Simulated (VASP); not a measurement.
# Ga2Cu (P4/mmm) in VASP: further runs, part 2 of 3

VASP 6.6.1. The steps go on from the part before.

## (4) Electric field gradients, PBEsol (zz strain of +1 %)

INCAR reads:

```
ALGO = Normal ; EDIFF = 1E-8
ENCUT = 520 ; GGA = PS
ISIF = 2 ; ISMEAR = -1
LASPH = T ; LCHARG = F
LEFG = T ; LREAL = F
LWAVE = F ; NBANDS = 26
NELM = 80 ; PREC = Accurate
SIGMA = 0.08
```

KPOINTS reads:

```
k-points
0
Gamma
  14 14 7
```

POSCAR reads:

```
Ga2Cu
1.0
    2.8300000000      0.0000000000      0.0000000000
    0.0000000000      2.8300000000      0.0000000000
    0.0000000000      0.0000000000      5.8973900000
Ga Cu
2 1
Direct
    0.5000000000      0.5000000000      0.2950000000
    0.5000000000      0.5000000000      0.7050000000
    0.0000000000      0.0000000000      0.0000000000
```

Potentials or basis: VASP PAW PBE potentials, release 64 (Ga_d, Cu).

On the command line:

```bash
$ cat potpaw_PBE.64/Ga_d/POTCAR potpaw_PBE.64/Cu/POTCAR > POTCAR
$ mpirun -np 1 vasp_std > vasp.out
```

OUTCAR:

```text
EDIFF = 1E-8
   ENCUT = 520
   GGA = PS
   ISIF = 2
   ISMEAR = -1
   LASPH = T
   LREAL = F
   NELM = 80
   PREC = Accurate

 ion  position               nearest neighbor table
   1  0.500  0.500  0.295-   2 2.42   3 2.65   3 2.65   3 2.65   3 2.65
   2  0.500  0.500  0.705-   1 2.42   3 2.65   3 2.65   3 2.65   3 2.65
   3  0.000  0.000  0.000-   1 2.65   2 2.65   1 2.65   2 2.65   1 2.65   2 2.65   1 2.65   2 2.65

  LATTYP: Found a simple tetragonal cell.
 ALAT       =     2.8300000000
 C/A-ratio  =     2.0838833922

  Lattice vectors:

 A1 = (   2.8300000000,   0.0000000000,   0.0000000000)
 A2 = (   0.0000000000,   2.8300000000,   0.0000000000)
 A3 = (   0.0000000000,   0.0000000000,   5.8973900000)

Analysis of symmetry for initial positions (statically):
=====================================================================
 Subroutine PRICEL returns:
 Original cell was already a primitive cell.

 Routine SETGRP: Setting up the symmetry group for a
[... 893 lines left out ...]

 POSITION                                       TOTAL-FORCE (eV/Angst)
 -----------------------------------------------------------------------------------
      1.41500      1.41500      1.73973        -0.000000      0.000000     -0.927679
      1.41500      1.41500      4.15766         0.000000     -0.000000      0.927679
      0.00000      0.00000      0.00000        -0.000000     -0.000000     -0.000000
 -----------------------------------------------------------------------------------
    total drift:                                0.000000     -0.000000      0.000000

  FREE ENERGIE OF THE ION-ELECTRON SYSTEM (eV)
  ---------------------------------------------------
  free  energy   TOTEN  =       -11.2391906032 eV

  energy  without entropy=      -11.2207081343  energy(sigma->0) =      -11.22994937

 Electric field gradients (V/A^2)
---------------------------------------------------------------------
 ion       V_xx      V_yy      V_zz      V_xy      V_xz      V_yz
---------------------------------------------------------------------
   1      26.208    26.208   -52.417     0.000    -0.000    -0.000
   2      26.208    26.208   -52.417     0.000     0.000     0.000
   3      -1.944    -1.944     3.888     0.000    -0.000    -0.000
---------------------------------------------------------------------

 Electric field gradients after diagonalization (V/A^2)
 (convention: |V_zz| > |V_xx| > |V_yy|)
----------------------------------------------------------------------
 ion       V_xx      V_yy      V_zz     asymmetry (V_yy - V_xx)/ V_zz
----------------------------------------------------------------------
   1      26.208    26.208   -52.417       0.000
   2      26.208    26.208   -52.417       0.000
   3      -1.944    -1.944     3.888       0.000
----------------------------------------------------------------------

           NMR quadrupolar parameters

 Cq : quadrupolar parameter    Cq=e*Q*V_zz/h
 eta: asymmetry parameters     (V_yy - V_xx)/ V_zz
 Q  : nuclear electric quadrupole moment in mb (millibarn)
----------------------------------------------------------------------
 ion       Cq(MHz)       eta       Q (mb)
----------------------------------------------------------------------
   1      -0.127       0.000       1.000
   2      -0.127       0.000       1.000
   3       0.009       0.000       1.000
----------------------------------------------------------------------
```

It took 4.5 min on 1 thread of Intel Xeon 8259CL, shared host; peak memory 0.29 GiB.

Results:

- Free energy: -11.2392 eV
- Pressure: -4.3 GPa
- Largest force: 0.928 eV/Å
- Band gap on the k mesh: zero (an odd number of electrons rules out a gap without spin polarisation)
- Largest electric field gradient by atom: Ga -52.4; Cu +3.9 V/Å²

Forces in eV/Å, atoms in the order of the input:
```
Ga   0.000  0.000 -0.928
Ga   0.000  0.000  0.928
Cu   0.000  0.000  0.000
```

Stress tensor (GPa, compression positive):
```
-4.91  0.00  0.00
 0.00 -4.91  0.00
 0.00  0.00 -2.99
```

Electric field gradients, principal values (V/Å²):
| atom | least | middle | greatest (by size) |
| --- | --- | --- | --- |
| 1 Ga | 26.208 | 26.208 | -52.417 |
| 2 Ga | 26.208 | 26.208 | -52.417 |
| 3 Cu | -1.944 | -1.944 | 3.888 |

Caveat: the cell differs from its parent crystal (zz strain of +1 %); the cell stands under tension; without QUAD_EFG the Cq values of the log hold for a quadrupole moment of 1 mb, not for the nuclei; the PAW data sets were made with another functional, which shifts forces and pressure a little.

## (5) Electric field gradients, PBEsol (zz strain of +1 %)

INCAR reads:

```
SYSTEM = Ga2Cu
PREC     = Accurate       ! precision mode
ENCUT    = 520            ! plane-wave cutoff, eV
EDIFF    = 1E-8           ! SCF threshold, eV
ISMEAR   = -1             ! smearing method
SIGMA    = 0.08           ! smearing width, eV
LREAL    = .False.        ! projectors in reciprocal space
LASPH    = .True.         ! aspherical terms in the spheres
NELM     = 60             ! most SCF steps
ALGO     = Normal         ! electronic algorithm
ISIF     = 2              ! what is computed and relaxed
LWAVE    = .False.        ! write WAVECAR
LCHARG   = .False.        ! write CHGCAR
GGA      = PS             ! functional
LEFG     = .True.       
NBANDS   = 26             ! bands
```

KPOINTS reads:

```
regular mesh
0
Gamma
  14 14 7
  0 0 0
```

POSCAR is that of step 4.

Potentials or basis: VASP PAW PBE potentials, release 64 (Ga_d, Cu).

On the command line:

```bash
$ cat potpaw_PBE.64/Ga_d/POTCAR potpaw_PBE.64/Cu/POTCAR > POTCAR
$ mpirun -np 1 vasp_std > vasp.out
```

OUTCAR:

```text
SYSTEM = Ga2Cu
   PREC = Accurate
   ENCUT = 520
   EDIFF = 1E-8
   ISMEAR = -1
   LREAL = .False.
   LASPH = .True.
   NELM = 60
   ISIF = 2
   GGA = PS

 ion  position               nearest neighbor table
   1  0.500  0.500  0.295-   2 2.42   3 2.65   3 2.65   3 2.65   3 2.65
   2  0.500  0.500  0.705-   1 2.42   3 2.65   3 2.65   3 2.65   3 2.65
   3  0.000  0.000  0.000-   1 2.65   2 2.65   1 2.65   2 2.65   1 2.65   2 2.65   1 2.65   2 2.65

  LATTYP: Found a simple tetragonal cell.
 ALAT       =     2.8300000000
 C/A-ratio  =     2.0838833922

  Lattice vectors:

[... 916 lines left out ...]
  energy  without entropy=      -11.2207081343  energy(sigma->0) =      -11.22994937

 Electric field gradients (V/A^2)
---------------------------------------------------------------------
 ion       V_xx      V_yy      V_zz      V_xy      V_xz      V_yz
---------------------------------------------------------------------
   1      26.208    26.208   -52.417     0.000    -0.000    -0.000
   2      26.208    26.208   -52.417     0.000     0.000     0.000
   3      -1.944    -1.944     3.888     0.000    -0.000    -0.000
---------------------------------------------------------------------

 Electric field gradients after diagonalization (V/A^2)
 (convention: |V_zz| > |V_xx| > |V_yy|)
----------------------------------------------------------------------
 ion       V_xx      V_yy      V_zz     asymmetry (V_yy - V_xx)/ V_zz
----------------------------------------------------------------------
   1      26.208    26.208   -52.417       0.000
   2      26.208    26.208   -52.417       0.000
   3      -1.944    -1.944     3.888       0.000
----------------------------------------------------------------------

           NMR quadrupolar parameters

 Cq : quadrupolar parameter    Cq=e*Q*V_zz/h
 eta: asymmetry parameters     (V_yy - V_xx)/ V_zz
 Q  : nuclear electric quadrupole moment in mb (millibarn)
----------------------------------------------------------------------
 ion       Cq(MHz)       eta       Q (mb)
----------------------------------------------------------------------
   1      -0.127       0.000       1.000
   2      -0.127       0.000       1.000
   3       0.009       0.000       1.000
----------------------------------------------------------------------
```

OSZICAR:

```text
N       E                     dE             d eps       ncg     rms          rms(c)
DAV:   1     0.236744510786E+03    0.23674E+03   -0.17666E+04  7976   0.268E+03
DAV:   2     0.115861802142E+02   -0.22516E+03   -0.21707E+03  7600   0.449E+02
DAV:   3    -0.126534032479E+02   -0.24240E+02   -0.23844E+02  8534   0.138E+02
DAV:   4    -0.131536767157E+02   -0.50027E+00   -0.49842E+00  9054   0.215E+01
DAV:   5    -0.131673699528E+02   -0.13693E-01   -0.13690E-01  9852   0.367E+00    0.128E+01
DAV:   6    -0.150887963447E+02   -0.19214E+01   -0.37186E+01  9524   0.117E+02    0.112E+01
DAV:   7    -0.113886409910E+02    0.37002E+01   -0.95062E+00 10330   0.622E+01    0.272E+00
DAV:   8    -0.113270858591E+02    0.61555E-01   -0.22102E+00 10882   0.262E+01    0.253E+00
DAV:   9    -0.112380323061E+02    0.89054E-01   -0.48749E-01 10016   0.122E+01    0.161E-01
DAV:  10    -0.112392719021E+02   -0.12396E-02   -0.20751E-02 10056   0.162E+00    0.796E-02
DAV:  11    -0.112391888424E+02    0.83060E-04   -0.64985E-04 11318   0.374E-01    0.200E-02
DAV:  12    -0.112391904577E+02   -0.16153E-05   -0.39854E-05 10550   0.663E-02    0.416E-03
DAV:  13    -0.112391907563E+02   -0.29857E-06   -0.23534E-06  9110   0.151E-02    0.151E-03
DAV:  14    -0.112391906701E+02    0.86134E-07   -0.29801E-07 10644   0.760E-03    0.124E-03
DAV:  15    -0.112391906324E+02    0.37765E-07   -0.11790E-07  8500   0.648E-03    0.260E-04
DAV:  16    -0.112391906088E+02    0.23620E-07   -0.10349E-08  5188   0.812E-04    0.228E-04
DAV:  17    -0.112391906032E+02    0.55188E-08   -0.31734E-09  4252   0.119E-03
   1 F= -.11239191E+02 E0= -.11229949E+02  d E =-.184825E-01
```

It took 3.8 min on 1 thread of Intel Xeon 8259CL, shared host; peak memory 0.29 GiB.

Results:

- Free energy: -11.2392 eV
- Pressure: -4.3 GPa
- Largest force: 0.928 eV/Å
- Band gap on the k mesh: zero (an odd number of electrons rules out a gap without spin polarisation)
- Largest electric field gradient by atom: Ga -52.4; Cu +3.9 V/Å²

Forces on the atoms (eV/Å):
```
Ga   0.000  0.000 -0.928
Ga   0.000  0.000  0.928
Cu   0.000  0.000  0.000
```

Levels at points of the mesh, in eV from the Fermi level:
```
           k point  band 16  band 17  band 18  band 19  band 20  band 21
(0.00, 0.00, 0.00)    -3.19    -3.19    -2.85     6.03     6.67     6.67
(0.50, 0.00, 0.00)    -3.08    -2.34    -2.30    -2.15    -0.88     1.79
(0.50, 0.50, 0.00)    -2.02    -1.98    -1.98     1.30     2.44     2.51
```

Electric field gradients, principal values (V/Å²):
```csv
atom,least,middle,greatest (by size)
1 Ga,26.208,26.208,-52.417
2 Ga,26.208,26.208,-52.417
3 Cu,-1.944,-1.944,3.888
```

Caveat: the cell differs from its parent crystal (zz strain of +1 %); the cell stands under tension; without QUAD_EFG the Cq values of the log hold for a quadrupole moment of 1 mb, not for the nuclei; the PAW data sets were made with another functional, which shifts forces and pressure a little.

## (6) Electric field gradients, PBEsol (zz strain of +2 %)

INCAR reads:

```
PREC = Accurate ; ENCUT = 520
EDIFF = 1E-8 ; ISMEAR = -1
SIGMA = 0.08 ; LREAL = False
LASPH = True ; NELM = 100
ALGO = Normal ; ISIF = 2
LWAVE = False ; LCHARG = False
GGA = PS ; LEFG = True
NBANDS = 26
```

KPOINTS reads:

```
regular mesh
0
Gamma
  14 14 7
```

POSCAR, as its differences from that of step 5:

```diff
@@ -4,3 +4,3 @@
     0.0000000000      2.8300000000      0.0000000000
-    0.0000000000      0.0000000000      5.8973900000
+    0.0000000000      0.0000000000      5.9557800000
 Ga Cu
```

Potentials or basis: VASP PAW PBE potentials, release 64 (Ga_d, Cu).

On the command line:

```bash
$ cat potpaw_PBE.64/Ga_d/POTCAR potpaw_PBE.64/Cu/POTCAR > POTCAR
$ mpirun -np 1 vasp_std > vasp.out
```

OUTCAR:

```text
PREC = Accurate
   ENCUT = 520
   EDIFF = 1E-8
   ISMEAR = -1
   LREAL = False
   LASPH = True
   NELM = 100
   ISIF = 2
   GGA = PS

 ion  position               nearest neighbor table
   1  0.500  0.500  0.295-   2 2.44   3 2.66   3 2.66   3 2.66   3 2.66
   2  0.500  0.500  0.705-   1 2.44   3 2.66   3 2.66   3 2.66   3 2.66
   3  0.000  0.000  0.000-   1 2.66   2 2.66   1 2.66   2 2.66   1 2.66   2 2.66   1 2.66   2 2.66

  LATTYP: Found a simple tetragonal cell.
 ALAT       =     2.8300000000
 C/A-ratio  =     2.1045159011

  Lattice vectors:

 A1 = (   2.8300000000,   0.0000000000,   0.0000000000)
[... 916 lines left out ...]

 Electric field gradients (V/A^2)
---------------------------------------------------------------------
 ion       V_xx      V_yy      V_zz      V_xy      V_xz      V_yz
---------------------------------------------------------------------
   1      24.239    24.239   -48.477     0.000    -0.000     0.000
   2      24.239    24.239   -48.477    -0.000     0.000     0.000
   3      -2.446    -2.446     4.891    -0.000    -0.000     0.000
---------------------------------------------------------------------

 Electric field gradients after diagonalization (V/A^2)
 (convention: |V_zz| > |V_xx| > |V_yy|)
----------------------------------------------------------------------
 ion       V_xx      V_yy      V_zz     asymmetry (V_yy - V_xx)/ V_zz
----------------------------------------------------------------------
   1      24.239    24.239   -48.477       0.000
   2      24.239    24.239   -48.477       0.000
   3      -2.446    -2.446     4.891       0.000
----------------------------------------------------------------------

           NMR quadrupolar parameters

 Cq : quadrupolar parameter    Cq=e*Q*V_zz/h
 eta: asymmetry parameters     (V_yy - V_xx)/ V_zz
 Q  : nuclear electric quadrupole moment in mb (millibarn)
----------------------------------------------------------------------
 ion       Cq(MHz)       eta       Q (mb)
----------------------------------------------------------------------
   1      -0.117       0.000       1.000
   2      -0.117       0.000       1.000
   3       0.012       0.000       1.000
----------------------------------------------------------------------
```

OSZICAR:

```text
N       E                     dE             d eps       ncg     rms          rms(c)
DAV:   1     0.231883970660E+03    0.23188E+03   -0.17776E+04  8106   0.266E+03
DAV:   2     0.103657473782E+02   -0.22152E+03   -0.21379E+03  7626   0.442E+02
DAV:   3    -0.126435485968E+02   -0.23009E+02   -0.22658E+02  8622   0.134E+02
DAV:   4    -0.131120033165E+02   -0.46845E+00   -0.46700E+00  9190   0.208E+01
DAV:   5    -0.131249126506E+02   -0.12909E-01   -0.12906E-01  9748   0.356E+00    0.127E+01
DAV:   6    -0.150679414774E+02   -0.19430E+01   -0.37147E+01  9556   0.116E+02    0.112E+01
DAV:   7    -0.113798704079E+02    0.36881E+01   -0.95179E+00 10384   0.616E+01    0.275E+00
DAV:   8    -0.113155174003E+02    0.64353E-01   -0.22326E+00 10862   0.262E+01    0.252E+00
DAV:   9    -0.112266873788E+02    0.88830E-01   -0.48478E-01  9988   0.121E+01    0.160E-01
DAV:  10    -0.112279492072E+02   -0.12618E-02   -0.20709E-02 10118   0.161E+00    0.805E-02
DAV:  11    -0.112278611810E+02    0.88026E-04   -0.66913E-04 11322   0.388E-01    0.193E-02
DAV:  12    -0.112278638241E+02   -0.26430E-05   -0.37458E-05 10396   0.559E-02    0.438E-03
DAV:  13    -0.112278640283E+02   -0.20420E-06   -0.20889E-06  9412   0.160E-02    0.150E-03
DAV:  14    -0.112278639496E+02    0.78643E-07   -0.30872E-07 10898   0.745E-03    0.131E-03
DAV:  15    -0.112278639127E+02    0.36954E-07   -0.12191E-07  8342   0.664E-03    0.251E-04
DAV:  16    -0.112278638906E+02    0.22054E-07   -0.11125E-08  5292   0.820E-04    0.260E-04
DAV:  17    -0.112278638834E+02    0.72278E-08   -0.65072E-09  4290   0.167E-03
   1 F= -.11227864E+02 E0= -.11218559E+02  d E =-.186092E-01
```

stdout:

```text
POSCAR found type information on POSCAR GaCu
 POSCAR found :  2 types and       3 ions
 scaLAPACK will be used
 -----------------------------------------------------------------------------
|                                                                             |
|                                                                             |
|     You enforced a specific xc type in the INCAR file but a different       |
|     I HOPE YOU KNOW WHAT YOU ARE DOING!                                     |
|                                                                             |
 -----------------------------------------------------------------------------

 LDA part: xc-table for (Slater+PW92), standard interpolation
 POSCAR, INCAR and KPOINTS ok, starting setup
 FFT: planning ... GRIDC
 FFT: planning ... GRID_SOFT
 FFT: planning ... GRID
 WAVECAR not read
 entering main loop
ion   1

ion   2

ion   3
```

It took 3.9 min on 1 thread of Intel Xeon 8259CL, shared host; peak memory 0.29 GiB.

What came out:

- Free energy: -11.2279 eV
- Pressure: -5.1 GPa
- Largest force: 0.845 eV/Å
- Band gap on the k mesh: zero (an odd number of electrons rules out a gap without spin polarisation)
- Largest electric field gradient by atom: Ga -48.5; Cu +4.9 V/Å²

Forces on the atoms (eV/Å):
```
Ga   0.000  0.000 -0.845
Ga   0.000  0.000  0.845
Cu   0.000  0.000  0.000
```

Stress tensor (GPa, compression positive):
```
-5.23  0.00  0.00
 0.00 -5.23  0.00
 0.00  0.00 -4.81
```

Electric field gradients, principal values (V/Å²):
| atom | least | middle | greatest (by size) |
| --- | --- | --- | --- |
| 1 Ga | 24.239 | 24.239 | -48.477 |
| 2 Ga | 24.239 | 24.239 | -48.477 |
| 3 Cu | -2.446 | -2.446 | 4.891 |

Caveat: the cell differs from its parent crystal (zz strain of +2 %); the cell stands under tension; without QUAD_EFG the Cq values of the log hold for a quadrupole moment of 1 mb, not for the nuclei; the PAW data sets were made with another functional, which shifts forces and pressure a little.

[end of part 2 of 3]
